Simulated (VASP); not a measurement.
# YCo2 (Fd-3m) in VASP: single point with r2SCAN

Aim: the single point of YCo2 with r2SCAN.

All numbers are computed with VASP 6.6.1; they aren't measurements. Logs are shortened: lines on timing, memory, paths and dates and some standing lists are left out, and cuts for length are marked.

### 1 The cell of the first run

Symmetry: Fd-3m, No. 227, cubic system. The conventional cell has a = 7.215 Å, b = 7.215 Å, c = 7.215 Å, α = 90.00°, β = 90.00°, γ = 90.00°. Within 3.9 Å of Y (site symmetry -43m) lie 12 Co at 2.99 Å and 4 Y at 3.12 Å. Co (site symmetry -3m) has 6 Co at 2.55 Å and 6 Y at 2.99 Å within 3.4 Å.

### 2 Single point, r2SCAN

The input, POSCAR:

```
YCo2
1.0
    0.0000000000      3.6075000000      3.6075000000
    3.6075000000      0.0000000000      3.6075000000
    3.6075000000      3.6075000000      0.0000000000
Y Co
2 4
Direct
    0.0000000000      0.0000000000      0.0000000000
    0.2500000000      0.2500000000      0.2500000000
    0.6250000000      0.6250000000      0.6250000000
    0.1250000000      0.6250000000      0.6250000000
    0.6250000000      0.6250000000      0.1250000000
    0.6250000000      0.1250000000      0.6250000000
```

The input, INCAR.step1:

```
SYSTEM = YCo2
PREC = Accurate
ENCUT = 660
ISMEAR = -1
SIGMA = 0.05
LREAL = .FALSE.
LASPH = .TRUE.
NELM = 120
NBANDS = 38
GGA = PE
ALGO = Normal
EDIFF = 1E-5
LWAVE = .TRUE.
LCHARG = .FALSE.
GGA_COMPAT = .FALSE.
```

The input, INCAR.step2:

```
SYSTEM = YCo2
PREC = Accurate
ENCUT = 660
EDIFF = 1E-6
ISMEAR = -1
SIGMA = 0.05
LREAL = .FALSE.
LASPH = .TRUE.
NELM = 120
ALGO = Normal
ISIF = 2
LWAVE = .FALSE.
LCHARG = .FALSE.
METAGGA = R2SCAN
LMIXTAU = .TRUE.
NBANDS = 38
ISTART = 1
GGA_COMPAT = .FALSE.
```

The input, KPOINTS:

```
Automatic mesh
0
G
  8 8 8
  0 0 0
```

Potentials or basis: VASP PAW PBE potentials, release 64 (Y_sv, Co).

Started as:

```
$ cat potpaw_PBE.64/Y_sv/POTCAR potpaw_PBE.64/Co/POTCAR > POTCAR
$ cp INCAR.step1 INCAR
$ mpirun -np 1 vasp_std > vasp.out
$ cp INCAR.step2 INCAR
$ mpirun -np 1 vasp_std > vasp.out
```

OUTCAR:

```text
SYSTEM = YCo2
   PREC = Accurate
   ENCUT = 660
   EDIFF = 1E-6
   ISMEAR = -1
   LREAL = .FALSE.
   LASPH = .TRUE.
   NELM = 120
   ISIF = 2
   METAGGA = R2SCAN
   ISTART = 1

 ion  position               nearest neighbor table
   1  0.000  0.000  0.000-   3 2.99   3 2.99   3 2.99   4 2.99   5 2.99   6 2.99   6 2.99   4 2.99
                             6 2.99   5 2.99   4 2.99   5 2.99   2 3.12   2 3.12   2 3.12   2 3.12
   2  0.250  0.250  0.250-   4 2.99   5 2.99   6 2.99   3 2.99   3 2.99   3 2.99   4 2.99   4 2.99
                             5 2.99   6 2.99   5 2.99   6 2.99   1 3.12   1 3.12   1 3.12   1 3.12
   3  0.625  0.625  0.625-   4 2.55   5 2.55   6 2.55   5 2.55   6 2.55   4 2.55   1 2.99   2 2.99
                             1 2.99   2 2.99   1 2.99   2 2.99
   4  0.125  0.625  0.625-   3 2.55   5 2.55   6 2.55   3 2.55   5 2.55   6 2.55   1 2.99   2 2.99
                             2 2.99   1 2.99   2 2.99   1 2.99
   5  0.625  0.625  0.125-   3 2.55   3 2.55   4 2.55   6 2.55   6 2.55   4 2.55   1 2.99   2 2.99
                             1 2.99   2 2.99   1 2.99   2 2.99
   6  0.625  0.125  0.625-   3 2.55   5 2.55   3 2.55   4 2.55   5 2.55   4 2.55   1 2.99   2 2.99
                             1 2.99   2 2.99   1 2.99   2 2.99

  LATTYP: Found a face centered cubic cell.
 ALAT       =     7.2150000000

  Lattice vectors:

 A1 = (   0.0000000000,   3.6075000000,   3.6075000000)
 A2 = (   3.6075000000,   0.0000000000,   3.6075000000)
 A3 = (   3.6075000000,   3.6075000000,   0.0000000000)

Analysis of symmetry for initial positions (statically):
=====================================================================
 Subroutine PRICEL returns:
 Original cell was already a primitive cell.

 Routine SETGRP: Setting up the symmetry group for a
 face centered cubic supercell.

 Subroutine GETGRP returns: Found 48 space group operations
 (whereof 24 operations were pure point group operations)
 out of a pool of 48 trial point group operations.

The static configuration has the point symmetry T_d .
 The point group associated with its full space group is O_h .

Analysis of symmetry for dynamics (positions and initial velocities):
=====================================================================
 Subroutine PRICEL returns:
 Original cell was already a primitive cell.

 Routine SETGRP: Setting up the symmetry group for a
 face centered cubic supercell.

 Subroutine GETGRP returns: Found 48 space group operations
 (whereof 24 operations were pure point group operations)
 out of a pool of 48 trial point group operations.

The dynamic configuration has the point symmetry T_d .
 The point group associated with its full space group is O_h .

 Subroutine INISYM returns: Found 48 space group operations
 (whereof 24 operations are pure point group operations),
 and found     1 'primitive' translations

----------------------------------------------------------------------------------------

                                     Primitive cell

  volume of cell :      93.8964

  direct lattice vectors                    reciprocal lattice vectors
     0.000000000  3.607500000  3.607500000    -0.138600139  0.138600139  0.138600139
     3.607500000  0.000000000  3.607500000     0.138600139 -0.138600139  0.138600139
     3.607500000  3.607500000  0.000000000     0.138600139  0.138600139 -0.138600139

  length of vectors
     5.101775426  5.101775426  5.101775426     0.240062482  0.240062482  0.240062482

  position of ions in fractional coordinates (direct lattice)
     0.000000000  0.000000000  0.000000000
     0.250000000  0.250000000  0.250000000
     0.625000000  0.625000000  0.625000000
     0.125000000  0.625000000  0.625000000
     0.625000000  0.625000000  0.125000000
     0.625000000  0.125000000  0.625000000

  ion indices of the primitive-cell ions
   primitive index   ion index
                 1           1
                 2           2
                 3           3
                 4           4
                 5           5
                 6           6

----------------------------------------------------------------------------------------

 KPOINTS: Automatic mesh

Automatic generation of k-mesh.
 Grid dimensions read from file:
 generate k-points for:    8    8    8

 Generating k-lattice:

  Cartesian coordinates                     Fractional coordinates (reciprocal lattice)
    -0.017325017  0.017325017  0.017325017     0.125000000  0.000000000  0.000000000
     0.017325017 -0.017325017  0.017325017     0.000000000  0.125000000  0.000000000
     0.017325017  0.017325017 -0.017325017     0.000000000  0.000000000  0.125000000

  Length of vectors
     0.030007810  0.030007810  0.030007810

  Shift w.r.t. Gamma in fractional coordinates (k-lattice)
     0.000000000  0.000000000  0.000000000

 Subroutine IBZKPT returns following result:
 ===========================================

 Found     29 irreducible k-points:

 Following reciprocal coordinates:
            Coordinates               Weight
  0.000000  0.000000  0.000000      1.000000
  0.125000  0.000000  0.000000      8.000000
  0.250000  0.000000  0.000000      8.000000
  0.375000  0.000000  0.000000      8.000000
  0.500000  0.000000  0.000000      4.000000
  0.125000  0.125000  0.000000      6.000000
[... 16 lines left out ...]
  0.500000  0.250000  0.125000     48.000000
 -0.375000  0.250000  0.125000     24.000000
 [... further k-points ...]
   k-points           NKPTS =     29   k-points in BZ     NKDIM =     29   number of bands    NBANDS=     38
   number of dos      NEDOS =    301   number of ions     NIONS =      6
   total plane-waves  NPLWV = 110592
   dimension x,y,z NGX =    48 NGY =   48 NGZ =   48
   dimension x,y,z NGXF=    96 NGYF=   96 NGZF=   96
   ions per type =               2   4
   NGX,Y,Z   is equivalent  to a cutoff of  15.64, 15.64, 15.64 a.u.
   NGXF,Y,Z  is equivalent  to a cutoff of  31.28, 31.28, 31.28 a.u.
 SYSTEM =  YCo2
   PREC   = accura    normal or accurate (medium, high low for compatibility)
   ISTART =      1    job   : 0-new  1-cont  2-samecut
   ICHARG =      0    charge: 1-file 2-atom 10-const
   ISPIN  =      1    spin polarized calculation?
   LNONCOLLINEAR =      F non collinear calculations
   LSORBIT =      F    spin-orbit coupling
   LASPH  =      T    aspherical Exc in radial PAW
   ENCUT  =  660.0 eV  48.51 Ry    6.96 a.u.  10.69 10.69 10.69*2*pi/ulx,y,z
   NELM   =    120;   NELMIN=  2; NELMDL=  0     # of ELM steps
   EDIFF  = 0.1E-05   stopping-criterion for ELM
   LREAL  =      F    real-space projection
   EDIFFG = 0.1E-04   stopping-criterion for IOM
   NSW    =      0    number of steps for IOM
   IBRION =     -1    ionic relax: 0-MD 1-quasi-New 2-CG
   NFREE  =      0    steps in history (QN), initial steepest desc. (CG)
   ISIF   =      2    stress and relaxation
   ISYM   =      2    0-nonsym 1-usesym 2-fastsym
   POTIM  = 0.5000    time-step for ionic-motion
   TEBEG  =    0.0;   TEEND  =   0.0 temperature during run
   PSTRESS=    0.0 pullay stress
   NELECT =      58.0000    total number of electrons
   NUPDOWN=      -1.0000    fix difference up-down
   EMIN   =  10.00;   EMAX   =-10.00  energy-range for DOS
   EFERMI =   0.00;   METHOD = LEGACY
   ISMEAR =    -1;   SIGMA  =   0.05  broadening in eV -4-tet -1-fermi 0-gaus
   EFERMI_NEDOS =   21; number of points for ismear=-14 and -15
   IALGO  =     38    algorithm
   IMIX   =      4    mixing-type and parameters
     AMIX     =   0.40;   BMIX     =  1.00
     AMIX_MAG =   1.60;   BMIX_MAG =  1.00
  volume/ion in A,a.u.               =      15.65       105.61
  Fermi-wavevector in a.u.,A,eV,Ry     =   1.394230  2.634713 26.448064  1.943878
  Thomas-Fermi vector in A             =   2.517799
   LORBIT       =      0    0 simple, 1 ext, 2 COOP (PROOUT), +10 PAW based schemes
   METAGGA = R2SCAN    functional components
   LHFCALC =     F    Hartree Fock is set to
   AEXX    =    0.0000 exact exchange contribution
   IVDW    =     0    specifies the selected vdW correction
   LEPSILON=     F    determine dielectric tensor
   LRPA    =     F    only Hartree local field effects (RPA)
 non-spin polarized calculation
  energy-cutoff  :      660.00
  volume of cell :       93.90
 maximum number of plane-waves:      3695
 NGX is ok and might be reduce to    48
   NGX = 21   NGY = 21   NGZ = 21

 number of electron      58.0000005 magnetization

 Free energy of the ion-electron system (eV)
  ---------------------------------------------------
  ext. energy  EPLUGINS =         0.00000000
  ---------------------------------------------------
  free energy    TOTEN  =       -93.02112753 eV

  energy without entropy =      -92.96231092  energy(sigma->0) =      -92.99171923

 E-fermi :   6.7115     XC(G=0): -12.8161

 val. band max:        6.6872551979   @ k =  -0.2500   0.5000   0.2500
 cond. band min:       6.7159311515   @ k =  -0.1250   0.1250   0.0000
 fundamental gap:      0.0286759537
 Fermi energy:         6.7114826112

 k-point     1 :       0.0000    0.0000    0.0000
  band No.  band energies     occupation
      1     -36.8163      2.00000
      2     -36.5872      2.00000
      3     -16.4124      2.00000
      4     -16.4124      2.00000
      5     -16.4124      2.00000
      6     -15.9049      2.00000
[... 30 lines left out ...]
     37       9.0846      0.00000
     38       9.0846      0.00000

 k-point     2 :       0.1250    0.0000    0.0000
  band No.  band energies     occupation
      1     -36.8098      2.00000
      2     -36.5937      2.00000
      3     -16.4226      2.00000
      4     -16.4226      2.00000
      5     -16.4138      2.00000
      6     -15.9075      2.00000
[... 30 lines left out ...]
     37       9.0232      0.00000
     38       9.6449      0.00000

 k-point     3 :       0.2500    0.0000    0.0000
  band No.  band energies     occupation
      1     -36.7922      2.00000
      2     -36.6115      2.00000
      3     -16.4454      2.00000
      4     -16.4454      2.00000
      5     -16.4220      2.00000
      6     -15.9084      2.00000
[... 30 lines left out ...]
     37       8.8874      0.00000
     38      10.2590      0.00000

 k-point     4 :       0.3750    0.0000    0.0000
  band No.  band energies     occupation
      1     -36.7703      2.00000
      2     -36.6335      2.00000
      3     -16.4664      2.00000
      4     -16.4664      2.00000
      5     -16.4363      2.00000
      6     -15.9021      2.00000
[... 30 lines left out ...]
     37       8.8045      0.00000
     38      10.0091      0.00000
[... 703 lines left out ...]
      4     -16.4746      2.00000
      5     -16.3498      2.00000
      6     -15.9802      2.00000
[... 30 lines left out ...]
     37       8.9239      0.00000
     38      10.6503      0.00000

 k-point    23 :       0.5000    0.2500    0.1250
  band No.  band energies     occupation
      1     -36.7546      2.00000
      2     -36.6493      2.00000
      3     -16.5378      2.00000
      4     -16.4937      2.00000
      5     -16.3256      2.00000
      6     -16.0045      2.00000
[... 30 lines left out ...]
     37       9.1328      0.00000
     38      10.5065      0.00000

 k-point    24 :      -0.3750    0.2500    0.1250
  band No.  band energies     occupation
      1     -36.7422      2.00000
      2     -36.6617      2.00000
      3     -16.5502      2.00000
      4     -16.5024      2.00000
      5     -16.3161      2.00000
      6     -16.0134      2.00000
[... 30 lines left out ...]
     37       9.7674      0.00000
     38       9.8505      0.00000

 [... further k-points ...]
[... 5 lines left out ...]
  --------------------------------------------------------------------------------------
  -------------------------------------------------------------------------------------
  Total       -4.9889816     -4.9889816     -4.9889816     -0.0000000      0.0000000     -0.0000000
  in kB      -85.1282039    -85.1282039    -85.1282039     -0.0000000      0.0000000     -0.0000000
  external PRESSURE =     -85.1282039 kB  Pullay stress =       0.0000000 kB

 VOLUME and BASIS-vectors are now :
 -----------------------------------------------------------------------------
  energy-cutoff  :      660.00
  volume of cell :       93.90
      direct lattice vectors                 reciprocal lattice vectors
     0.000000000  3.607500000  3.607500000    -0.138600139  0.138600139  0.138600139
     3.607500000  0.000000000  3.607500000     0.138600139 -0.138600139  0.138600139
     3.607500000  3.607500000  0.000000000     0.138600139  0.138600139 -0.138600139

 POSITION                                       TOTAL-FORCE (eV/Angst)
 -----------------------------------------------------------------------------------
      0.00000      0.00000      0.00000         0.000000      0.000000      0.000000
      1.80375      1.80375      1.80375        -0.000000     -0.000000     -0.000000
      4.50938      4.50938      4.50938        -0.000000     -0.000000     -0.000000
      4.50938      2.70563      2.70563        -0.000000     -0.000000     -0.000000
      2.70563      2.70563      4.50938        -0.000000      0.000000     -0.000000
      2.70563      4.50938      2.70563        -0.000000     -0.000000     -0.000000
 -----------------------------------------------------------------------------------
    total drift:                                0.000000      0.000000      0.000000

  FREE ENERGIE OF THE ION-ELECTRON SYSTEM (eV)
  ---------------------------------------------------
  free  energy   TOTEN  =       -93.0211275321 eV

  energy  without entropy=      -92.9623109217  energy(sigma->0) =      -92.99171923
```

It took 30 min on 1 thread of Intel Xeon 8259CL, shared host; peak memory 0.46 GiB.

What came out:

- Free energy: -93.0211 eV
- Pressure: -8.5 GPa
- Band gap on the k mesh: zero (bands 29 and 30 overlap by 0.42 eV)

Caveat: the cell stands under tension; the PAW data sets were made with another functional, which shifts forces and pressure a little; the run has no spin polarisation.

The gap in the log of VASP goes by the Fermi energy; the results here count the filled bands.